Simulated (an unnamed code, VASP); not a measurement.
## CdAu in VASP and in the unnamed code

```
Cd Au
1.0
     3.34000    0.00000    0.00000
     0.00000    3.34000    0.00000
     0.00000    0.00000    3.34000
Cd Au
1 1
Direct
  0.50000 0.50000 0.50000
  0.00000 0.00000 0.00000
```

Alike in both runs: task single point; functional PBE; k mesh 10 × 10 × 10; occupations fermi-dirac, width 0.03 eV; no spin polarisation.

|  | VASP | unnamed code |
| --- | --- | --- |
| version | VASP 6.6.1 | unnamed code |
| potentials or method | VASP PAW PBE potentials, release 64 (Cd, Au), cutoff 520 eV | all-electron LAPW, scalar-relativistic |

The unnamed code gave:

- pressure (GPa): 4.4

Question: Which values does VASP return?

Answer: Pressure (GPa): 4.8.

The unnamed code ran all-electron here, so the differences hold the error of VASP's frozen core and of both bases.

Caveats: the cell was measured hot, at 673 K. The runs have no spin-orbit coupling, so splittings on Au are missing.

Run times:

- unnamed code: 163 s of wall time on 1 thread (processor not recorded), started by `dft run input.yaml --threads 1 --pin off --max-ram 2048MiB --backend cpu --events-out ev --progress --plain --runs-dir out`.

Each run was timed once on a host shared with other jobs, which can slow it. A run may also have computed things that aren't shown. The unnamed code was a development build. These times show the scale of the cost.
